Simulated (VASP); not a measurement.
# ZnS: relaxation of the cell

ZnS, P6_3mc (no. 186), 4 atoms in the cell. PBE; PAW potentials Zn, S (PBE set).

## Input

INCAR.step1:
```
PREC = Accurate
ENCUT = 500
EDIFF = 1E-8
ISMEAR = 0
SIGMA = 0.02
LREAL = False
LASPH = True
ALGO = Normal
NELM = 120
LWAVE = False
LCHARG = False
GGA = PE
IBRION = 2
ISIF = 3
NSW = 60
EDIFFG = -0.005
KPAR = 4
```

INCAR.step2, as INCAR.step1 but for:
```
- IBRION = 2
- EDIFFG = -0.005
+ IBRION = 1
+ EDIFFG = -0.001
```

KPOINTS:
```
k-points
0
Gamma
  9 9 5
```

POSCAR.step1:
```
ZnS
1.0
    3.8110000000      0.0000000000      0.0000000000
   -1.9055000000      3.3004228138      0.0000000000
    0.0000000000      0.0000000000      6.2340000000
Zn S
2 2
Direct
    0.6666666667      0.3333333333      0.5000000000
    0.3333333333      0.6666666667      0.0000000000
    0.6666666667      0.3333333333      0.8850000000
    0.3333333333      0.6666666667      0.3850000000
```

Commands (each step's output is kept before the next begins):
```
cat potpaw_PBE.64/Zn/POTCAR potpaw_PBE.64/S/POTCAR > POTCAR
cp INCAR.step1 INCAR
cp POSCAR.step1 POSCAR
mpirun -np 4 vasp_std > vasp.out
cp CONTCAR POSCAR
cp INCAR.step2 INCAR
mpirun -np 4 vasp_std > vasp.out
```

## Result

- Volume (A^3): 80.902
- Pressure left (GPa): 0.00
- Ionic steps: 12
- SCF steps in all: 125

Ionic steps:

| Step | Energy (eV) | Largest force (eV/A) | Volume (A^3/atom) | Pressure (GPa) | SCF steps |
|---|---|---|---|---|---|
| 1 | -13.65372 | 0.3226 | 19.6027 | 2.49 | 17 |
| 2 | -13.68514 | 0.0916 | 20.4790 | -0.83 | 14 |
| 3 | -13.68652 | 0.1297 | 20.3218 | -0.30 | 11 |
| 4 | -13.68978 | 0.0719 | 20.2575 | -0.09 | 11 |
| 5 | -13.69122 | 0.0008 | 20.1832 | 0.15 | 12 |
| 6 | -13.69270 | 0.0036 | 20.2163 | 0.02 | 10 |
| 7 | -13.69280 | 0.0047 | 20.2271 | -0.01 | 10 |
| 8 | -13.69352 | 0.0047 | 20.2271 | -0.01 | 18 |
| 9 | -13.69352 | 0.0015 | 20.2249 | 0.00 | 6 |
| 10 | -13.69352 | 0.0013 | 20.2252 | -0.00 | 5 |
| 11 | -13.69352 | 0.0004 | 20.2249 | 0.00 | 5 |
| 12 | -13.69352 | 0.0001 | 20.2256 | -0.00 | 6 |

The volume after each pass is 20.2270, 20.2256 A^3/atom.

VASP 6.6.1 took 62 s on 4 cores (Intel Xeon 6975P-C (Granite Rapids)), a shared host.
